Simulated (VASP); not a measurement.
KAs4ClO6:

```
CELL_PARAMETERS angstrom
5.22550 0.00000 0.00000
-2.61275 4.52542 0.00000
0.00000 0.00000 8.84790
ATOMIC_POSITIONS crystal
K 0.00000 0.00000 0.00000
As 0.33333 0.66667 0.29750
As 0.66667 0.33333 0.29750
As 0.33333 0.66667 0.70250
As 0.66667 0.33333 0.70250
Cl 0.00000 0.00000 0.50000
O 0.50000 0.50000 0.18378
O 0.00000 0.50000 0.18378
O 0.50000 0.00000 0.18378
O 0.50000 0.50000 0.81622
O 0.50000 0.00000 0.81622
O 0.00000 0.50000 0.81622
```

The cell comes from a database or a generator and needn't be the stable form of this composition.


Base run:

| Quantity | Value |
| --- | --- |
| Program | VASP 6.6.1 |
| Functional | PBE |
| Potentials or basis | VASP PAW PBE potentials, release 64 (K_sv, As, Cl, O) |
| Cutoff | 520 eV |
| k mesh | 5 × 5 × 3 |
| Occupations | fermi-dirac, width 0.02 eV |
| Spin | no spin polarisation |

Its results: band gap on the k mesh 3.57 eV, indirect (least direct gap 3.62 eV); pressure 4.3 GPa; largest force 0.287 eV/Å.

**Question.** The run is repeated on the same cell with these changes: functional from PBE to r2SCAN. What comes out?

**Answer.** Band gap on the k mesh 3.94 eV, indirect (least direct gap 3.99 eV); pressure -0.1 GPa; largest force 0.718 eV/Å.

r2SCAN gives the wider gap, since meta-GGAs in the generalised Kohn-Sham scheme recover part of the derivative discontinuity.

Caveats: an odd mesh through Γ misses points on the zone boundary, where band edges often lie; the PAW data sets were made with another functional, which shifts forces and pressure a little (some runs).

Of two timed runs behind this (inputs of 12 atoms), the shorter took 2.8 min of wall time and the longer 13 min, on one MPI rank of AMD EPYC 7R13 (Zen 3). Launch command: `mpirun -np 1 vasp_std > vasp.out`. The hosts were shared with other jobs.
